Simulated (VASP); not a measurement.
# GeRh: cell size against the level of theory

Aim: relax GeRh at several levels and hold each cell against experiment. The levels: LDA, PBEsol, r2SCAN, r2SCAN + rVV10, AM05, rev-vdW-DF2 and optB86b-vdW. The start is a cell from a database of measured crystal structures.

Program: VASP 6.6.1. Level of theory: LDA; plane waves and PAW (Ge_d, Rh_pv), in the first sound run; inputs show where later runs differ. Results are calculated unless marked as measured.

The experiments to compare with:

For RhGe, orthorhombic MnP-type (crystal grown from Bi flux), “Strong Electron-Phonon Coupling Superconductivity Induced by a Low-lying Phonon in IrGe” (2018, arxiv:1803.07238) gives, by single crystal X-ray diffraction: lattice constant a (a, Pnma setting) 5.704 ± 0.002 Å [measurement temperature not stated; flux-grown crystal]; lattice constant b (b, Pnma setting) 3.215 ± 0.001 Å [measurement temperature not stated; flux-grown crystal]; lattice constant c (c, Pnma setting) 6.504 ± 0.002 Å [measurement temperature not stated; flux-grown crystal].

Most raw output is cut from this account.

## Step 1: Starting point

Before any relaxation, the start is as follows. Symmetry: Pnma, No. 62, orthorhombic system. The conventional cell has a = 5.700 Å, b = 3.250 Å, c = 6.480 Å, α = 90.00°, β = 90.00°, γ = 90.00°. Nearest to Ge lie 6 Rh at 2.49 to 2.57 Å. Rh has 6 Ge at 2.49 to 2.57 Å nearest. Farther neighbours are not listed.

## Step 2: Relaxation with LDA

The start need not lie at this functional's minimum. ISIF = 3 frees volume, shape and positions, and EDIFFG sets the threshold on forces and stress at which the search stops. LDA, the lowest rung, knows the local density alone.

INCAR

```
SYSTEM = GeRh
PREC = Accurate
ENCUT = 520
EDIFF = 1E-06
NELM = 100
ISMEAR = -1
SIGMA = 0.05
LREAL = .FALSE.
ALGO = Normal
GGA = CA
NBANDS = 71
LASPH = .TRUE.
LORBIT = 11
LWAVE = .FALSE.
LCHARG = .FALSE.
KPAR = 8
IBRION = 2
NSW = 60
ISIF = 3
EDIFFG = -0.01
```

POSCAR

```
GeRh
1.0
    5.7000000000      0.0000000000      0.0000000000
    0.0000000000      3.2500000000      0.0000000000
    0.0000000000      0.0000000000      6.4800000000
Ge Rh
4 4
Direct
    0.8090000000      0.7500000000      0.5640000000
    0.1910000000      0.2500000000      0.4360000000
    0.6910000000      0.2500000000      0.0640000000
    0.3090000000      0.7500000000      0.9360000000
    0.9930000000      0.7500000000      0.2020000000
    0.0070000000      0.2500000000      0.7980000000
    0.5070000000      0.2500000000      0.7020000000
    0.4930000000      0.7500000000      0.2980000000
```

KPOINTS

```
Automatic mesh
0
Gamma
4 6 3
0 0 0
```

Potentials, in the order of the species: Ge_d and Rh_pv (PBE family, release 64).

Launch:

```
> mpirun -np 8 vasp_std
```

Wall time 4.2 min (8 MPI ranks of AMD EPYC 9R45, shared host); peak memory 2.5 GiB.

The k-mesh is coarse for a metal. The PAW data sets were made with PBE, though LDA sets exist; this is a small mismatch. The run keeps the 8 symmetry operations of its start, so it cannot find a distortion of lower symmetry.

Relaxation path (22 of 26):

```tsv
step	energy less that of the first step (eV)	largest force (eV/Å)	pressure (GPa)	volume (Å³)
1	0.0000	0.1350	-6.03	120.04
2	0.1529	0.1961	13.08	110.48
3	-0.0783	0.0981	0.17	116.39
5	-0.0846	0.0494	0.16	116.47
6	-0.0859	0.1270	0.12	116.58
7	-0.0900	0.1312	-0.19	116.83
8	-0.0980	0.1666	-1.01	117.59
9	-0.0998	0.1632	-0.85	117.53
11	-0.1057	0.1755	0.67	117.02
12	-0.1061	0.1582	0.31	117.12
13	-0.1080	0.1422	0.29	117.18
14	-0.1122	0.0970	0.09	117.36
15	-0.1119	0.0666	-0.42	117.71
16	-0.1135	0.0619	-0.20	117.52
18	-0.1146	0.0409	0.34	117.17
19	-0.1152	0.0243	0.15	117.33
20	-0.1152	0.0214	-0.01	117.39
21	-0.1152	0.0216	-0.07	117.40
22	-0.1152	0.0214	-0.03	117.40
24	-0.1155	0.0132	-0.04	117.38
25	-0.1155	0.0117	-0.01	117.38
26	-0.1155	0.0057	0.07	117.36
```

```tsv
conventional cell, symmetrised	before	after	change
a (Å)	5.700	5.562	-2.4 %
b (Å)	3.250	3.370	+3.7 %
c (Å)	6.480	6.262	-3.4 %
volume (Å³/atom)	15.01	14.67	-2.2 %
```

The atoms that moved most (Å, as changes of fractional coordinates times the final cell):

```tsv
atom	dx	dy	dz	length
Ge4	0.002	0.000	-0.047	0.047
Ge1	0.002	0.000	0.047	0.047
Ge3	-0.002	0.000	0.047	0.047
Ge2	-0.002	0.000	-0.047	0.047
```

Final coordinates:

```cif
data_structure
_symmetry_space_group_name_H-M 'P 1'
_symmetry_Int_Tables_number 1
_cell_length_a 5.5616
_cell_length_b 3.3697
_cell_length_c 6.2622
_cell_angle_alpha 90.000
_cell_angle_beta 90.000
_cell_angle_gamma 90.000
_cell_volume 117.36
loop_
_atom_site_label
_atom_site_type_symbol
_atom_site_fract_x
_atom_site_fract_y
_atom_site_fract_z
_atom_site_occupancy
Ge1 Ge 0.80929 0.75000 0.57144 1
Ge2 Ge 0.19071 0.25000 0.42856 1
Ge3 Ge 0.69071 0.25000 0.07144 1
Ge4 Ge 0.30929 0.75000 0.92856 1
Rh5 Rh 0.99306 0.75000 0.20141 1
Rh6 Rh 0.00694 0.25000 0.79859 1
Rh7 Rh 0.50694 0.25000 0.70141 1
Rh8 Rh 0.49306 0.75000 0.29859 1
```

Numbers from this step:

```yaml
electrons: 116
bands: 71
irreducible_k_points: 24
symmetry_operations: 8
free_energy_toten: -60.4722 eV
energy_at_zero_smearing: -60.4551 eV
fermi_energy: 9.419 eV
pressure: 0.06597 GPa
metallic: yes
scf_cycles_over_all_ionic_steps: 181
```

It ends with a largest force of 0.006 eV/Å and a pressure of 0.07 GPa. The volume lies -2.2 % from that of the database's start, which holds the thermal and zero-point expansion of its experiment. The conventional cell has a = 5.562, b = 3.370 and c = 6.262 Å.

## Step 3: Relaxation with PBEsol

This step: PBEsol; plane waves and PAW (Ge_d, Rh_pv) (VASP 6.6.1).

PBEsol restores the gradient expansion of exchange and is tuned for the cells of solids.

Changes to INCAR since step 2:

```diff
@@ -9,3 +9,3 @@
 ALGO = Normal
-GGA = CA
+GGA = PS
 NBANDS = 71
```

POSCAR is that of step 2.

KPOINTS is that of step 2.

Launch:

```
> mpirun -np 8 vasp_std
```

The job ended after 5.3 min (8 MPI ranks; peak memory 2.7 GiB).

The PAW data sets were made with PBE, which is usual practice but a small mismatch for other functionals.

The steps of the relaxation (22 of 30):

```tsv
step	energy less that of the first step (eV)	largest force (eV/Å)	pressure (GPa)	volume (Å³)
1	0.0000	0.1364	-2.30	120.04
2	0.0123	0.0885	4.35	116.33
4	-0.0207	0.0444	0.11	118.69
5	-0.0212	0.0763	0.07	118.78
7	-0.0242	0.0838	-0.57	119.31
8	-0.0247	0.0861	-0.50	119.29
9	-0.0259	0.0931	-0.30	119.21
11	-0.0263	0.1948	1.06	118.76
12	-0.0280	0.1388	0.36	118.98
13	-0.0299	0.1325	0.35	119.04
15	-0.0323	0.1470	0.23	119.53
16	-0.0349	0.1280	0.33	119.33
18	-0.0380	0.0699	-0.86	120.04
19	-0.0392	0.0578	-0.73	119.94
20	-0.0407	0.0377	-0.28	119.67
22	-0.0412	0.0241	0.16	119.40
23	-0.0413	0.0218	0.12	119.44
24	-0.0414	0.0196	0.01	119.53
26	-0.0415	0.0164	-0.14	119.55
27	-0.0415	0.0150	-0.11	119.56
29	-0.0415	0.0106	-0.13	119.57
30	-0.0415	0.0087	-0.05	119.56
```

```tsv
conventional cell, symmetrised	before	after	change
a (Å)	5.700	5.608	-1.6 %
b (Å)	3.250	3.371	+3.7 %
c (Å)	6.480	6.324	-2.4 %
volume (Å³/atom)	15.01	14.94	-0.4 %
```

The atoms that moved most (Å, as changes of fractional coordinates times the final cell):

```tsv
atom	dx	dy	dz	length
Ge2	-0.005	0.000	-0.039	0.039
Ge1	0.005	0.000	0.039	0.039
Ge4	0.005	0.000	-0.039	0.039
Ge3	-0.005	0.000	0.039	0.039
Rh8	0.005	0.000	0.004	0.007
Rh5	0.005	0.000	-0.004	0.007
Rh6	-0.005	0.000	0.004	0.007
Rh7	-0.005	0.000	-0.004	0.007
```

Final coordinates:

```cif
data_structure
_symmetry_space_group_name_H-M 'P 1'
_symmetry_Int_Tables_number 1
_cell_length_a 5.6079
_cell_length_b 3.3712
_cell_length_c 6.3240
_cell_angle_alpha 90.000
_cell_angle_beta 90.000
_cell_angle_gamma 90.000
_cell_volume 119.56
loop_
_atom_site_label
_atom_site_type_symbol
_atom_site_fract_x
_atom_site_fract_y
_atom_site_fract_z
_atom_site_occupancy
Ge1 Ge 0.80982 0.75000 0.57016 1
Ge2 Ge 0.19018 0.25000 0.42984 1
Ge3 Ge 0.69018 0.25000 0.07016 1
Ge4 Ge 0.30982 0.75000 0.92984 1
Rh5 Rh 0.99396 0.75000 0.20130 1
Rh6 Rh 0.00604 0.25000 0.79870 1
Rh7 Rh 0.50604 0.25000 0.70130 1
Rh8 Rh 0.49396 0.75000 0.29870 1
```

Numbers from this step:

* free energy (TOTEN): -56.9684 eV
* energy at zero smearing: -56.9505 eV
* Fermi energy: 9.302 eV
* pressure: -0.04601 GPa
* SCF cycles over all ionic steps: 212

It ends at 14.94 Å³/atom, -0.4 % from the start, with -0.05 GPa left. The conventional cell has a = 5.608, b = 3.371 and c = 6.324 Å.

## Step 4: Relaxation with r2SCAN

This step: r2SCAN; plane waves and PAW (Ge_d, Rh_pv) (VASP 6.6.1).

r2SCAN adds the kinetic-energy density, costs more than a GGA and is run with LASPH.

Changes to INCAR since step 3:

```diff
@@ -9,5 +9,5 @@
 ALGO = Normal
-GGA = PS
+METAGGA = R2SCAN
+LASPH = .TRUE.
 NBANDS = 71
-LASPH = .TRUE.
 LORBIT = 11
```

POSCAR is that of step 3.

KPOINTS is that of step 3.

Launch:

```
> mpirun -np 8 vasp_std
```

Run time: 12 min. Hardware: 8 MPI ranks; peak memory 2.8 GiB.

Relaxation path:

```tsv
step	energy less that of the first step (eV)	largest force (eV/Å)	pressure (GPa)	volume (Å³)
1	0.0000	0.1650	0.41	120.04
2	-0.0188	0.0996	-0.31	120.71
3	-0.0222	0.1620	-0.78	121.16
4	-0.0271	0.2260	1.37	120.12
5	-0.0280	0.2084	0.77	120.41
6	-0.0370	0.1860	0.67	120.65
7	-0.0480	0.1904	0.46	121.36
8	-0.0531	0.0840	-1.07	122.35
9	-0.0534	0.1001	-0.84	122.19
10	-0.0577	0.0446	0.37	121.37
11	-0.0579	0.0500	0.16	121.51
12	-0.0585	0.0295	-0.13	121.65
13	-0.0585	0.0303	-0.18	121.68
14	-0.0589	0.0282	0.07	121.48
15	-0.0589	0.0279	0.16	121.45
16	-0.0590	0.0112	-0.11	121.56
17	-0.0591	0.0162	0.03	121.52
18	-0.0591	0.0136	-0.11	121.54
19	-0.0591	0.0162	-0.10	121.53
20	-0.0591	0.0102	0.13	121.41
21	-0.0591	0.0092	0.05	121.47
```

```tsv
conventional cell, symmetrised	before	after	change
a (Å)	5.700	5.622	-1.4 %
b (Å)	3.250	3.407	+4.8 %
c (Å)	6.480	6.342	-2.1 %
volume (Å³/atom)	15.01	15.18	+1.2 %
```

The atoms that moved most (Å, as changes of fractional coordinates times the final cell):

```tsv
atom	dx	dy	dz	length
Ge4	0.001	0.000	-0.044	0.044
Ge1	0.001	0.000	0.044	0.044
Ge3	-0.001	0.000	0.044	0.044
Ge2	-0.001	0.000	-0.044	0.044
Rh6	-0.011	0.000	-0.008	0.013
Rh7	-0.011	0.000	0.008	0.013
Rh8	0.011	0.000	-0.008	0.013
Rh5	0.011	0.000	0.008	0.013
```

The relaxed structure:

```xyz
8
Lattice="5.6218 0.0000 0.0000 0.0000 3.4071 0.0000 0.0000 0.0000 6.3418" Properties=species:S:1:pos:R:3 pbc="T T T"
Ge    4.5492    2.5553    3.6203
Ge    1.0726    0.8518    2.7215
Ge    3.8835    0.8518    0.4494
Ge    1.7383    2.5553    5.8924
Rh    5.5934    2.5553    1.2889
Rh    0.0284    0.8518    5.0529
Rh    2.8394    0.8518    4.4598
Rh    2.7825    2.5553    1.8820
```

It ends at 15.18 Å³/atom, +1.2 % from the start, with 0.05 GPa left. The conventional cell has a = 5.622, b = 3.407 and c = 6.342 Å.

## Step 5: Relaxation with r2SCAN + rVV10

This step: r2SCAN with rVV10; plane waves and PAW (Ge_d, Rh_pv) (VASP 6.6.1).

LUSE_VDW switches on a nonlocal correlation term for dispersion.

Changes to INCAR since step 4:

```diff
@@ -10,2 +10,6 @@
 METAGGA = R2SCAN
+LUSE_VDW = .TRUE.
+IVDW_NL = 2
+BPARAM = 11.95
+CPARAM = 0.0093
 LASPH = .TRUE.
```

POSCAR is that of step 4.

KPOINTS is that of step 4.

Launch:

```
> mpirun -np 8 vasp_std
```

Run time: 23 min. Hardware: 8 MPI ranks; peak memory 4.1 GiB; 3 h of CPU time.

The steps of the relaxation:

```tsv
step	energy less that of the first step (eV)	largest force (eV/Å)	pressure (GPa)	volume (Å³)
1	0.0000	0.1613	-1.34	120.04
2	-0.0060	0.0671	2.70	117.86
3	-0.0125	0.1001	0.99	118.76
4	-0.0215	0.1044	0.23	119.38
5	-0.0217	0.1348	0.07	119.51
6	-0.0251	0.1161	-0.17	119.73
7	-0.0309	0.1146	-0.86	120.41
8	-0.0325	0.1135	-0.72	120.36
9	-0.0364	0.1093	-0.27	120.18
10	-0.0389	0.1540	0.67	119.83
11	-0.0390	0.1433	0.47	119.90
12	-0.0411	0.1252	0.35	120.01
13	-0.0442	0.0843	0.03	120.33
14	-0.0442	0.0806	-0.02	120.38
15	-0.0450	0.0706	-0.03	120.35
16	-0.0464	0.0406	-0.06	120.27
17	-0.0466	0.0260	-0.01	120.23
18	-0.0468	0.0169	0.03	120.21
19	-0.0469	0.0157	0.06	120.19
20	-0.0469	0.0055	-0.08	120.27
21	-0.0470	0.0066	-0.08	120.27
22	-0.0470	0.0093	0.02	120.20
```

```tsv
conventional cell, symmetrised	before	after	change
a (Å)	5.700	5.614	-1.5 %
b (Å)	3.250	3.378	+3.9 %
c (Å)	6.480	6.337	-2.2 %
volume (Å³/atom)	15.01	15.03	+0.1 %
```

The atoms that moved most (Å, as changes of fractional coordinates times the final cell):

```tsv
atom	dx	dy	dz	length
Ge4	0.005	0.000	-0.037	0.037
Ge1	0.005	0.000	0.037	0.037
Ge2	-0.005	0.000	-0.037	0.037
Ge3	-0.005	0.000	0.037	0.037
Rh6	-0.010	0.000	-0.004	0.011
Rh8	0.010	0.000	-0.004	0.011
Rh7	-0.010	0.000	0.004	0.011
Rh5	0.010	0.000	0.004	0.011
```

The relaxed structure:

```xyz
8
Lattice="5.6143 0.0000 0.0000 0.0000 3.3784 0.0000 0.0000 0.0000 6.3374" Properties=species:S:1:pos:R:3 pbc="T T T"
Ge    4.5471    2.5338    3.6110
Ge    1.0672    0.8446    2.7264
Ge    3.8743    0.8446    0.4423
Ge    1.7400    2.5338    5.8951
Rh    5.5850    2.5338    1.2841
Rh    0.0293    0.8446    5.0533
Rh    2.8364    0.8446    4.4528
Rh    2.7778    2.5338    1.8846
```

It ends at 15.03 Å³/atom, +0.1 % from the start, with 0.02 GPa left. The conventional cell has a = 5.614, b = 3.378 and c = 6.337 Å. Against plain r2SCAN, the dispersion term moves a by -0.1 %, b by -0.8 % and c by -0.1 %.

## Step 6: Relaxation with AM05

This step: AM05; plane waves and PAW (Ge_d, Rh_pv) (VASP 6.6.1).

AM05 is built from the electron gas and the surface model, and does well on lattice constants.

Changes to INCAR since step 5:

```diff
@@ -9,9 +9,5 @@
 ALGO = Normal
-METAGGA = R2SCAN
-LUSE_VDW = .TRUE.
-IVDW_NL = 2
-BPARAM = 11.95
-CPARAM = 0.0093
+GGA = AM
+NBANDS = 71
 LASPH = .TRUE.
-NBANDS = 71
 LORBIT = 11
```

POSCAR is that of step 5.

KPOINTS is that of step 5.

Launch:

```
> mpirun -np 8 vasp_std
```

Run time: 2.8 min. Hardware: 8 MPI ranks; peak memory 2.7 GiB.

It ends at 14.75 Å³/atom, -1.7 % from the start, with 0.00 GPa left. The conventional cell has a = 5.648, b = 3.248 and c = 6.430 Å.

## Step 7: Relaxation with rev-vdW-DF2

This step: rev-vdW-DF2; plane waves and PAW (Ge_d, Rh_pv) (VASP 6.6.1).

rev-vdW-DF2 revises the exchange of vdW-DF2 for solids.

Changes to INCAR since step 6:

```diff
@@ -9,5 +9,10 @@
 ALGO = Normal
-GGA = AM
+GGA = MK
+AGGAC = 0
+LUSE_VDW = .TRUE.
+PARAM1 = 0.1234
+PARAM2 = 0.711357
+ZAB_VDW = -1.8867
+LASPH = .TRUE.
 NBANDS = 71
-LASPH = .TRUE.
 LORBIT = 11
```

POSCAR is that of step 6.

KPOINTS is that of step 6.

Launch:

```
> mpirun -np 8 vasp_std
```

Run time: 12 min. Hardware: 8 MPI ranks; peak memory 4.8 GiB.

It ends at 15.31 Å³/atom, +2.0 % from the start, with -0.01 GPa left. The conventional cell has a = 5.636, b = 3.425 and c = 6.344 Å.

## Step 8: Relaxation with optB86b-vdW

This step: optB86b-vdW; plane waves and PAW (Ge_d, Rh_pv) (VASP 6.6.1).

optB86b-vdW pairs nonlocal correlation with a less repulsive exchange of B86b form.

Changes to INCAR since step 7:

```diff
@@ -13,4 +13,3 @@
 PARAM1 = 0.1234
-PARAM2 = 0.711357
-ZAB_VDW = -1.8867
+PARAM2 = 1
 LASPH = .TRUE.
```

POSCAR is that of step 7.

KPOINTS is that of step 7.

Launch:

```
> mpirun -np 8 vasp_std
```

Run time: 12 min. Hardware: 8 MPI ranks; peak memory 4.7 GiB; 1.6 h of CPU time.

It ends at 15.23 Å³/atom, +1.5 % from the start, with 0.07 GPa left. The conventional cell has a = 5.633, b = 3.411 and c = 6.343 Å.

## Step 9: The cells as a table

This step: relaxed cells at several levels; plane waves and PAW (VASP 6.6.1).

No new run; the numbers come from the runs before.

Lengths are those of the conventional cell; cost is the wall time of each run, as given at its step, times its ranks, without the set-up around it. Results by level, by row:

```tsv
level	volume (Å³/atom)	change from the start (%)	a (Å)	b (Å)	c (Å)	cost (core minutes)
LDA	14.67	-2.2	5.562	3.37	6.262	33.2
PBEsol	14.94	-0.4	5.608	3.371	6.324	42
r2SCAN	15.18	1.2	5.622	3.407	6.342	98.8
r2SCAN + rVV10	15.03	0.1	5.614	3.378	6.337	183
AM05	14.75	-1.7	5.648	3.248	6.43	22.4
rev-vdW-DF2	15.31	2	5.636	3.425	6.344	96
optB86b-vdW	15.23	1.5	5.633	3.411	6.343	99.6
```

## Step 10: Outcome

```yaml
volume_lda: 14.67 Å³/atom
volume_pbesol: 14.94 Å³/atom
volume_r2scan: 15.18 Å³/atom
volume_r2scan_rvv10: 15.03 Å³/atom
volume_am05: 14.75 Å³/atom
volume_rev_vdw_df2: 15.31 Å³/atom
volume_optb86b_vdw: 15.23 Å³/atom
```

What this shows: For GeRh the levels give volumes between 14.67 Å³/atom (LDA) and 15.31 Å³/atom (rev-vdW-DF2), a spread of 4.4 %, while the cost of the finished runs spans a factor of 8.2. No level comes within 1 % of experiment on every length. Thermal and zero-point expansion, often some tenths of a per cent in length, bear on this order: with the measured lengths lowered by an assumed 0.4 % the nearest is still AM05. The costs hold the number of ionic steps as well as the price of the functional. Adding rVV10 to r2SCAN changes the volume by -1.0 % (a by -0.1 %, b by -0.8 % and c by -0.1 %). Within 0.02 Å all end in space group Pnma; the runs can't lower the symmetry of the start. The k-sampling is coarse for a metal, so the Fermi level, pressures and the shape of the cell carry errors. Each is a single relaxation on the plane waves of the start cell, so larger changes of volume carry a basis-set error that was not tested here.

Comparison with the measured values:

| quantity | measured | LDA | PBEsol | r2SCAN | r2SCAN + rVV10 | AM05 | rev-vdW-DF2 | optB86b-vdW |
| --- | --- | --- | --- | --- | --- | --- | --- | --- |
| lattice constant a (Å) | 5.704 | 5.562 (-2.5 %) | 5.608 (-1.7 %) | 5.622 (-1.4 %) | 5.614 (-1.6 %) | 5.648 (-1.0 %) | 5.636 (-1.2 %) | 5.633 (-1.3 %) |
| lattice constant b (Å) | 3.215 | 3.370 (+4.8 %) | 3.371 (+4.9 %) | 3.407 (+6.0 %) | 3.378 (+5.1 %) | 3.248 (+1.0 %) | 3.425 (+6.5 %) | 3.411 (+6.1 %) |
| lattice constant c (Å) | 6.504 | 6.262 (-3.7 %) | 6.324 (-2.8 %) | 6.342 (-2.5 %) | 6.337 (-2.6 %) | 6.430 (-1.1 %) | 6.344 (-2.5 %) | 6.343 (-2.5 %) |

Measured values from arxiv:1803.07238 (2018).

How well it matches: For the lattice constant a, of the levels listed nearest comes AM05 (-1.0 %, fair agreement) and farthest LDA (-2.5 %, a clear miss). For the lattice constant b, of the levels listed nearest comes AM05 (+1.0 %, fair agreement) and farthest rev-vdW-DF2 (+6.5 %, a clear miss). For the lattice constant c, of the levels listed nearest comes AM05 (-1.1 %, fair agreement) and farthest LDA (-3.7 %, a clear miss). The grades are ours: good and fair within 0.7 and 1.5 % for the lattice constant a, 0.7 and 1.5 % for the lattice constant b and 0.8 and 2 % for the lattice constant c. For lattice constants the calculation has a static lattice, without zero-point motion or thermal expansion.

[Lines on the potential files, build, host, timing and source positions are cut from VASP's logs without a mark.]

[Logs are printed without paths, hosts, clocks, repeated set-up lines and the standing remarks that a program may print on its own settings, such as how far it seeks lower states.]

[Hosts, paths, dates, database ids (printed as entryN), source tags and the programs' standing remarks are cut or masked in the printed files.]

[A measured line is paired with the nearest computed mode of its activity, which favours agreement.]

[In band tables of VASP the shares of atoms and orbitals are scaled to a sum of 1 inside the atoms' spheres.]
